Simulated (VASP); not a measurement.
# RbCl: thermal expansion

Wanted: volume, bulk modulus and heat capacity of RbCl against temperature. The start is a cell from a database of measured crystal structures.

Program: VASP 6.6.1. Level of theory: PBEsol; plane waves and PAW (Rb_sv, Cl). Results are calculated unless marked as measured.

Most raw output is cut from this account.

The database entry behind the starting cell differs from later determinations by our own check (about 0.5 % short), so it need not match the best structure at ambient conditions.

## (1) Starting point

The structure is cubic, space group Fm-3m (No. 225). The conventional cell has a = 6.548 Å, b = 6.548 Å, c = 6.548 Å, α = 90.00°, β = 90.00°, γ = 90.00°. Nearest to Rb lie 6 Cl at 3.27 Å. Cl has 6 Rb at 3.27 Å nearest. Farther neighbours and most contacts between anions are not listed.

## (2) Relaxation

The series of volumes is laid round the static minimum, so the cell is relaxed first.

The input, INCAR:

```
SYSTEM = RbCl
PREC = Accurate
ENCUT = 400
EDIFF = 1E-07
NELM = 100
ISMEAR = 0
SIGMA = 0.05
LREAL = .FALSE.
ALGO = Normal
GGA = PS
NBANDS = 14
LORBIT = 11
LWAVE = .FALSE.
LCHARG = .FALSE.
KPAR = 12
IBRION = 2
NSW = 50
ISIF = 3
EDIFFG = -0.003
```

The input, POSCAR:

```
RbCl
1.0
    0.0000000000      3.2740000000      3.2740000000
    3.2740000000      0.0000000000      3.2740000000
    3.2740000000      3.2740000000      0.0000000000
Rb Cl
1 1
Direct
    0.0000000000      0.0000000000      0.0000000000
    0.5000000000      0.5000000000      0.5000000000
```

The input, KPOINTS:

```
Automatic mesh
0
Gamma
9 9 9
0 0 0
```

Potentials, in the order of the species: Rb_sv and Cl (PBE family, release 64).

On the command line:

```console
> mpirun -np 12 vasp_std
```

It took 3.8 s on 12 MPI ranks of Intel Xeon 6975P-C (Granite Rapids), shared host; peak memory 2.1 GiB.

The gap is read on the k-mesh alone, so it is an upper bound where the band edges lie off the mesh. The PAW data sets were made with PBE, which is usual practice but a small mismatch for other functionals. The run keeps the 48 symmetry operations of its start, so it cannot find a distortion of lower symmetry.

Little changed from the start: no atom moved by 0.005 Å and no cell edge by 0.1 %.

This step gave:

```yaml
electronic_steps: 14
electrons: 16
bands: 14
irreducible_k_points: 35
symmetry_operations: 48
free_energy_toten: -6.896 eV
fermi_energy: -1.588 eV
pressure: -0.01256 GPa
metallic: no
valence_top_at_k: 0, 0, 0
conduction_bottom_at_k: 0, 0, 0
least_direct_gap_at_k: 0, 0, 0
gap_on_the_k_mesh: 4.887 eV
least_direct_gap_on_the_k_mesh: 4.887 eV
```

## (3) Second relaxation

A second run rebuilds the plane-wave basis for the relaxed cell; where the first run showed a metal, it also takes Methfessel-Paxton smearing.

INCAR is that of step 2.

POSCAR is that of step 2.

KPOINTS is that of step 2.

On the command line:

```console
> mpirun -np 12 vasp_std
```

The job ended after 3.8 s (12 MPI ranks; peak memory 2.1 GiB; 33 s of CPU time).

Little changed from the start: no atom moved by 0.005 Å and no cell edge by 0.1 %.

## (4) Static energy at fixed volume, volume scale 1

Each volume needs its static energy, with shape and atoms relaxed at that volume.

INCAR, as its differences from that of step 3:

```diff
@@ -3,3 +3,3 @@
 ENCUT = 400
-EDIFF = 1E-07
+EDIFF = 1E-08
 NELM = 100
@@ -16,4 +16,4 @@
 IBRION = 2
-NSW = 50
-ISIF = 3
-EDIFFG = -0.003
+NSW = 30
+ISIF = 4
+EDIFFG = -0.002
```

POSCAR is that of step 3.

KPOINTS is that of step 3.

On the command line:

```console
> mpirun -np 12 vasp_std
```

It took 4 s on 12 MPI ranks; peak memory 2.1 GiB; 32 s of CPU time.

Little changed from the start: no atom moved by 0.005 Å and no cell edge by 0.1 %.

Numbers from this step:

* electronic steps: 16
* pressure: -0.01053 GPa

## (5) Force constants in the supercell, volume scale 1

System of this step: RbCl. The cell holds 54 atoms: 27 Rb and 27 Cl. Its edges and angles: a = 13.890 Å, b = 13.890 Å, c = 13.890 Å, α = 60.0°, β = 60.0°, γ = 60.0°. It derives from RbCl, repeated 3×3×3.

Small displacements in a supercell give the force constants. They are interpolated to a mesh of wave vectors without the zone centre, which gives the lowest and highest frequency on that mesh and the vibrational free energy at this volume.

The input, INCAR:

```
SYSTEM = RbCl
PREC = Accurate
ENCUT = 400
EDIFF = 1E-07
NELM = 100
ISMEAR = 0
SIGMA = 0.05
LREAL = .FALSE.
ALGO = Normal
GGA = PS
NBANDS = 264
LWAVE = .FALSE.
LCHARG = .FALSE.
KPAR = 4
IBRION = 6
NSW = 1
NFREE = 2
POTIM = 0.015
ISIF = 0
ADDGRID = .TRUE.
```

The input, POSCAR:

```
RbCl
1.0
    0.0000000000      9.8220000000      9.8220000000
    9.8220000000      0.0000000000      9.8220000000
    9.8220000000      9.8220000000      0.0000000000
Rb Cl
27 27
Direct
    0.0000000000      0.0000000000      0.0000000000
    0.0000000000      0.0000000000      0.3333333333
    0.0000000000      0.0000000000      0.6666666667
    0.0000000000      0.3333333333      0.0000000000
    0.0000000000      0.3333333333      0.3333333333
    0.0000000000      0.3333333333      0.6666666667
    0.0000000000      0.6666666667      0.0000000000
    0.0000000000      0.6666666667      0.3333333333
    0.0000000000      0.6666666667      0.6666666667
    0.3333333333      0.0000000000      0.0000000000
    0.3333333333      0.0000000000      0.3333333333
    0.3333333333      0.0000000000      0.6666666667
    0.3333333333      0.3333333333      0.0000000000
    0.3333333333      0.3333333333      0.3333333333
    0.3333333333      0.3333333333      0.6666666667
    0.3333333333      0.6666666667      0.0000000000
    0.3333333333      0.6666666667      0.3333333333
    0.3333333333      0.6666666667      0.6666666667
    0.6666666667      0.0000000000      0.0000000000
    0.6666666667      0.0000000000      0.3333333333
    0.6666666667      0.0000000000      0.6666666667
    0.6666666667      0.3333333333      0.0000000000
    0.6666666667      0.3333333333      0.3333333333
    0.6666666667      0.3333333333      0.6666666667
    0.6666666667      0.6666666667      0.0000000000
    0.6666666667      0.6666666667      0.3333333333
    0.6666666667      0.6666666667      0.6666666667
    0.1666666667      0.1666666667      0.1666666667
    0.1666666667      0.1666666667      0.5000000000
    0.1666666667      0.1666666667      0.8333333333
    0.1666666667      0.5000000000      0.1666666667
    0.1666666667      0.5000000000      0.5000000000
    0.1666666667      0.5000000000      0.8333333333
    0.1666666667      0.8333333333      0.1666666667
    0.1666666667      0.8333333333      0.5000000000
    0.1666666667      0.8333333333      0.8333333333
    0.5000000000      0.1666666667      0.1666666667
    0.5000000000      0.1666666667      0.5000000000
    0.5000000000      0.1666666667      0.8333333333
    0.5000000000      0.5000000000      0.1666666667
    0.5000000000      0.5000000000      0.5000000000
    0.5000000000      0.5000000000      0.8333333333
    0.5000000000      0.8333333333      0.1666666667
    0.5000000000      0.8333333333      0.5000000000
    0.5000000000      0.8333333333      0.8333333333
    0.8333333333      0.1666666667      0.1666666667
    0.8333333333      0.1666666667      0.5000000000
    0.8333333333      0.1666666667      0.8333333333
    0.8333333333      0.5000000000      0.1666666667
    0.8333333333      0.5000000000      0.5000000000
    0.8333333333      0.5000000000      0.8333333333
    0.8333333333      0.8333333333      0.1666666667
    0.8333333333      0.8333333333      0.5000000000
    0.8333333333      0.8333333333      0.8333333333
```

The input, KPOINTS:

```
Automatic mesh
0
Gamma
2 2 2
0 0 0
```

On the command line:

```console
> mpirun -np 12 vasp_std
```

Wall time 28 min (12 MPI ranks); peak memory 22 GiB.

The last energy, forces, stress and levels in OUTCAR belong to the last displaced cell, not to the cell of POSCAR.

This step gave:

- electrons: 432
- bands: 264
- irreducible k points: 3
- lowest frequency: 5.521 cm⁻¹
- highest frequency: 152.1 cm⁻¹
- zero point energy: 16.83 meV/atom
- free energy 300: -70.66 meV/atom

The vibrational free energy by temperature:

| temperature (K) | vibrational free energy (meV/atom) |
| --- | --- |
| 0 | 16.8 |
| 40 | 15.9 |
| 80 | 10.8 |
| 120 | 1.59 |
| 160 | -10.8 |
| 200 | -25.6 |
| 240 | -42.4 |
| 280 | -60.9 |
| 320 | -80.8 |
| 360 | -102 |
| 400 | -124 |
| 440 | -148 |
| 480 | -172 |
| 520 | -197 |

## (6) Static energy at fixed volume, volume scale 1.02

System of this step: RbCl. The structure is cubic, space group Fm-3m (No. 225). The conventional cell has a = 6.591 Å, b = 6.591 Å, c = 6.591 Å, α = 90.00°, β = 90.00°, γ = 90.00°. Rb has 6 Cl at 3.30 Å nearest. Nearest to Cl lie 6 Rb at 3.30 Å. Farther neighbours and most contacts between anions are not listed.

The input, INCAR:

```
SYSTEM = RbCl
PREC = Accurate
ENCUT = 400
EDIFF = 1E-08
NELM = 100
ISMEAR = 0
SIGMA = 0.05
LREAL = .FALSE.
ALGO = Normal
GGA = PS
NBANDS = 14
LORBIT = 11
LWAVE = .FALSE.
LCHARG = .FALSE.
KPAR = 12
IBRION = 2
NSW = 30
ISIF = 4
EDIFFG = -0.002
```

The input, POSCAR:

```
RbCl
1.0
    0.0000000000      3.2956827511      3.2956827511
    3.2956827511      0.0000000000      3.2956827511
    3.2956827511      3.2956827511      0.0000000000
Rb Cl
1 1
Direct
    0.0000000000      0.0000000000      0.0000000000
    0.5000000000      0.5000000000      0.5000000000
```

The input, KPOINTS:

```
Automatic mesh
0
Gamma
9 9 9
0 0 0
```

On the command line:

```console
> mpirun -np 12 vasp_std
```

Run time: 3.4 s. Hardware: 12 MPI ranks; peak memory 2.1 GiB; 32 s of CPU time.

Little changed from the start: no atom moved by 0.005 Å and no cell edge by 0.1 %.

## (7) Force constants in the supercell, volume scale 1.02

System of this step: RbCl. The cell holds 54 atoms: 27 Rb and 27 Cl. Its edges and angles: a = 13.982 Å, b = 13.982 Å, c = 13.982 Å, α = 60.0°, β = 60.0°, γ = 60.0°. It derives from RbCl, repeated 3×3×3.

The input, INCAR:

```
SYSTEM = RbCl
PREC = Accurate
ENCUT = 400
EDIFF = 1E-07
NELM = 100
ISMEAR = 0
SIGMA = 0.05
LREAL = .FALSE.
ALGO = Normal
GGA = PS
NBANDS = 264
LWAVE = .FALSE.
LCHARG = .FALSE.
KPAR = 4
IBRION = 6
NSW = 1
NFREE = 2
POTIM = 0.015
ISIF = 0
ADDGRID = .TRUE.
```

The input, POSCAR:

```
RbCl
1.0
    0.0000000000      9.8870482533      9.8870482533
    9.8870482533      0.0000000000      9.8870482533
    9.8870482533      9.8870482533      0.0000000000
Rb Cl
27 27
Direct
    0.0000000000      0.0000000000      0.0000000000
    0.0000000000      0.0000000000      0.3333333333
    0.0000000000      0.0000000000      0.6666666667
    0.0000000000      0.3333333333      0.0000000000
    0.0000000000      0.3333333333      0.3333333333
    0.0000000000      0.3333333333      0.6666666667
    0.0000000000      0.6666666667      0.0000000000
    0.0000000000      0.6666666667      0.3333333333
    0.0000000000      0.6666666667      0.6666666667
    0.3333333333      0.0000000000      0.0000000000
    0.3333333333      0.0000000000      0.3333333333
    0.3333333333      0.0000000000      0.6666666667
    0.3333333333      0.3333333333      0.0000000000
    0.3333333333      0.3333333333      0.3333333333
    0.3333333333      0.3333333333      0.6666666667
    0.3333333333      0.6666666667      0.0000000000
    0.3333333333      0.6666666667      0.3333333333
    0.3333333333      0.6666666667      0.6666666667
    0.6666666667      0.0000000000      0.0000000000
    0.6666666667      0.0000000000      0.3333333333
    0.6666666667      0.0000000000      0.6666666667
    0.6666666667      0.3333333333      0.0000000000
    0.6666666667      0.3333333333      0.3333333333
    0.6666666667      0.3333333333      0.6666666667
    0.6666666667      0.6666666667      0.0000000000
    0.6666666667      0.6666666667      0.3333333333
    0.6666666667      0.6666666667      0.6666666667
    0.1666666667      0.1666666667      0.1666666667
    0.1666666667      0.1666666667      0.5000000000
    0.1666666667      0.1666666667      0.8333333333
    0.1666666667      0.5000000000      0.1666666667
    0.1666666667      0.5000000000      0.5000000000
    0.1666666667      0.5000000000      0.8333333333
    0.1666666667      0.8333333333      0.1666666667
    0.1666666667      0.8333333333      0.5000000000
    0.1666666667      0.8333333333      0.8333333333
    0.5000000000      0.1666666667      0.1666666667
    0.5000000000      0.1666666667      0.5000000000
    0.5000000000      0.1666666667      0.8333333333
    0.5000000000      0.5000000000      0.1666666667
    0.5000000000      0.5000000000      0.5000000000
    0.5000000000      0.5000000000      0.8333333333
    0.5000000000      0.8333333333      0.1666666667
    0.5000000000      0.8333333333      0.5000000000
    0.5000000000      0.8333333333      0.8333333333
    0.8333333333      0.1666666667      0.1666666667
    0.8333333333      0.1666666667      0.5000000000
    0.8333333333      0.1666666667      0.8333333333
    0.8333333333      0.5000000000      0.1666666667
    0.8333333333      0.5000000000      0.5000000000
    0.8333333333      0.5000000000      0.8333333333
    0.8333333333      0.8333333333      0.1666666667
    0.8333333333      0.8333333333      0.5000000000
    0.8333333333      0.8333333333      0.8333333333
```

The input, KPOINTS:

```
Automatic mesh
0
Gamma
2 2 2
0 0 0
```

On the command line:

```console
> mpirun -np 12 vasp_std
```

Run time: 22 min. Hardware: 12 MPI ranks; peak memory 22 GiB.

Table of vibrational free energy by temperature:

```csv
temperature (K),vibrational free energy (meV/atom)
0,16.2
40,15.3
80,9.93
120,0.416
160,-12.3
200,-27.4
240,-44.5
280,-63.3
320,-83.6
360,-105
400,-128
440,-152
480,-176
520,-202
```

## (8) Static energy at fixed volume, volume scale 1.04

System of this step: RbCl. Symmetry: Fm-3m, No. 225, cubic system. Conventional cell: a = 6.634 Å, b = 6.634 Å, c = 6.634 Å, α = 90.00°, β = 90.00°, γ = 90.00°. Nearest to Rb lie 6 Cl at 3.32 Å. Cl has 6 Rb at 3.32 Å nearest. Farther neighbours and most contacts between anions are not listed.

The input, INCAR:

```
SYSTEM = RbCl
PREC = Accurate
ENCUT = 400
EDIFF = 1E-08
NELM = 100
ISMEAR = 0
SIGMA = 0.05
LREAL = .FALSE.
ALGO = Normal
GGA = PS
NBANDS = 14
LORBIT = 11
LWAVE = .FALSE.
LCHARG = .FALSE.
KPAR = 12
IBRION = 2
NSW = 30
ISIF = 4
EDIFFG = -0.002
```

The input, POSCAR:

```
RbCl
1.0
    0.0000000000      3.3170838881      3.3170838881
    3.3170838881      0.0000000000      3.3170838881
    3.3170838881      3.3170838881      0.0000000000
Rb Cl
1 1
Direct
    0.0000000000      0.0000000000      0.0000000000
    0.5000000000      0.5000000000      0.5000000000
```

The input, KPOINTS:

```
Automatic mesh
0
Gamma
9 9 9
0 0 0
```

On the command line:

```console
> mpirun -np 12 vasp_std
```

The job ended after 3.4 s (12 MPI ranks; peak memory 2.3 GiB).

Little changed from the start: no atom moved by 0.005 Å and no cell edge by 0.1 %.

## (9) Force constants in the supercell, volume scale 1.04

System of this step: RbCl. The cell holds 54 atoms: 27 Rb and 27 Cl. Its edges and angles: a = 14.073 Å, b = 14.073 Å, c = 14.073 Å, α = 60.0°, β = 60.0°, γ = 60.0°. It derives from RbCl, repeated 3×3×3.

The input, INCAR:

```
SYSTEM = RbCl
PREC = Accurate
ENCUT = 400
EDIFF = 1E-07
NELM = 100
ISMEAR = 0
SIGMA = 0.05
LREAL = .FALSE.
ALGO = Normal
GGA = PS
NBANDS = 264
LWAVE = .FALSE.
LCHARG = .FALSE.
KPAR = 4
IBRION = 6
NSW = 1
NFREE = 2
POTIM = 0.015
ISIF = 0
ADDGRID = .TRUE.
```

The input, POSCAR:

```
RbCl
1.0
    0.0000000000      9.9512516643      9.9512516643
    9.9512516643      0.0000000000      9.9512516643
    9.9512516643      9.9512516643      0.0000000000
Rb Cl
27 27
Direct
    0.0000000000      0.0000000000      0.0000000000
    0.0000000000      0.0000000000      0.3333333333
    0.0000000000      0.0000000000      0.6666666667
    0.0000000000      0.3333333333      0.0000000000
    0.0000000000      0.3333333333      0.3333333333
    0.0000000000      0.3333333333      0.6666666667
    0.0000000000      0.6666666667      0.0000000000
    0.0000000000      0.6666666667      0.3333333333
    0.0000000000      0.6666666667      0.6666666667
    0.3333333333      0.0000000000      0.0000000000
    0.3333333333      0.0000000000      0.3333333333
    0.3333333333      0.0000000000      0.6666666667
    0.3333333333      0.3333333333      0.0000000000
    0.3333333333      0.3333333333      0.3333333333
    0.3333333333      0.3333333333      0.6666666667
    0.3333333333      0.6666666667      0.0000000000
    0.3333333333      0.6666666667      0.3333333333
    0.3333333333      0.6666666667      0.6666666667
    0.6666666667      0.0000000000      0.0000000000
    0.6666666667      0.0000000000      0.3333333333
    0.6666666667      0.0000000000      0.6666666667
    0.6666666667      0.3333333333      0.0000000000
    0.6666666667      0.3333333333      0.3333333333
    0.6666666667      0.3333333333      0.6666666667
    0.6666666667      0.6666666667      0.0000000000
    0.6666666667      0.6666666667      0.3333333333
    0.6666666667      0.6666666667      0.6666666667
    0.1666666667      0.1666666667      0.1666666667
    0.1666666667      0.1666666667      0.5000000000
    0.1666666667      0.1666666667      0.8333333333
    0.1666666667      0.5000000000      0.1666666667
    0.1666666667      0.5000000000      0.5000000000
    0.1666666667      0.5000000000      0.8333333333
    0.1666666667      0.8333333333      0.1666666667
    0.1666666667      0.8333333333      0.5000000000
    0.1666666667      0.8333333333      0.8333333333
    0.5000000000      0.1666666667      0.1666666667
    0.5000000000      0.1666666667      0.5000000000
    0.5000000000      0.1666666667      0.8333333333
    0.5000000000      0.5000000000      0.1666666667
    0.5000000000      0.5000000000      0.5000000000
    0.5000000000      0.5000000000      0.8333333333
    0.5000000000      0.8333333333      0.1666666667
    0.5000000000      0.8333333333      0.5000000000
    0.5000000000      0.8333333333      0.8333333333
    0.8333333333      0.1666666667      0.1666666667
    0.8333333333      0.1666666667      0.5000000000
    0.8333333333      0.1666666667      0.8333333333
    0.8333333333      0.5000000000      0.1666666667
    0.8333333333      0.5000000000      0.5000000000
    0.8333333333      0.5000000000      0.8333333333
    0.8333333333      0.8333333333      0.1666666667
    0.8333333333      0.8333333333      0.5000000000
    0.8333333333      0.8333333333      0.8333333333
```

The input, KPOINTS:

```
Automatic mesh
0
Gamma
2 2 2
0 0 0
```

On the command line:

```console
> mpirun -np 12 vasp_std
```

Run time: 23 min. Hardware: 12 MPI ranks; peak memory 22 GiB.

The vibrational free energy by temperature:

```
temperature (K)  vibrational free energy (meV/atom)
              0                                15.6
             40                                14.6
             80                                9.01
            120                              -0.823
            160                               -13.8
            200                               -29.3
            240                               -46.8
            280                               -66.0
            320                               -86.7
            360                                -109
            400                                -132
            440                                -156
            480                                -181
            520                                -207
```

## (10) Static energy at fixed volume, volume scale 0.98

System of this step: RbCl. Symmetry: Fm-3m, No. 225, cubic system. Conventional cell: a = 6.504 Å, b = 6.504 Å, c = 6.504 Å, α = 90.00°, β = 90.00°, γ = 90.00°. Nearest to Rb lie 6 Cl at 3.25 Å. Nearest to Cl lie 6 Rb at 3.25 Å. Farther neighbours and most contacts between anions are not listed.

The input, INCAR:

```
SYSTEM = RbCl
PREC = Accurate
ENCUT = 400
EDIFF = 1E-08
NELM = 100
ISMEAR = 0
SIGMA = 0.05
LREAL = .FALSE.
ALGO = Normal
GGA = PS
NBANDS = 14
LORBIT = 11
LWAVE = .FALSE.
LCHARG = .FALSE.
KPAR = 12
IBRION = 2
NSW = 30
ISIF = 4
EDIFFG = -0.002
```

The input, POSCAR:

```
RbCl
1.0
    0.0000000000      3.2520261836      3.2520261836
    3.2520261836      0.0000000000      3.2520261836
    3.2520261836      3.2520261836      0.0000000000
Rb Cl
1 1
Direct
    0.0000000000      0.0000000000      0.0000000000
    0.5000000000      0.5000000000      0.5000000000
```

The input, KPOINTS:

```
Automatic mesh
0
Gamma
9 9 9
0 0 0
```

On the command line:

```console
> mpirun -np 12 vasp_std
```

Run time: 3.6 s. Hardware: 12 MPI ranks; peak memory 2.1 GiB.

Little changed from the start: no atom moved by 0.005 Å and no cell edge by 0.1 %.

(Part 1 of 2 ends here.)

[Lines on the potential files, build, host, timing and source positions are cut from VASP's logs without a mark.]

[Logs are printed without paths, hosts, clocks, repeated set-up lines and the standing remarks that a program may print on its own settings, such as how far it seeks lower states.]

[Hosts, paths, dates, database ids (printed as entryN), source tags and the programs' standing remarks are cut or masked in the printed files.]

[In band tables of VASP the shares of atoms and orbitals are scaled to a sum of 1 inside the atoms' spheres.]
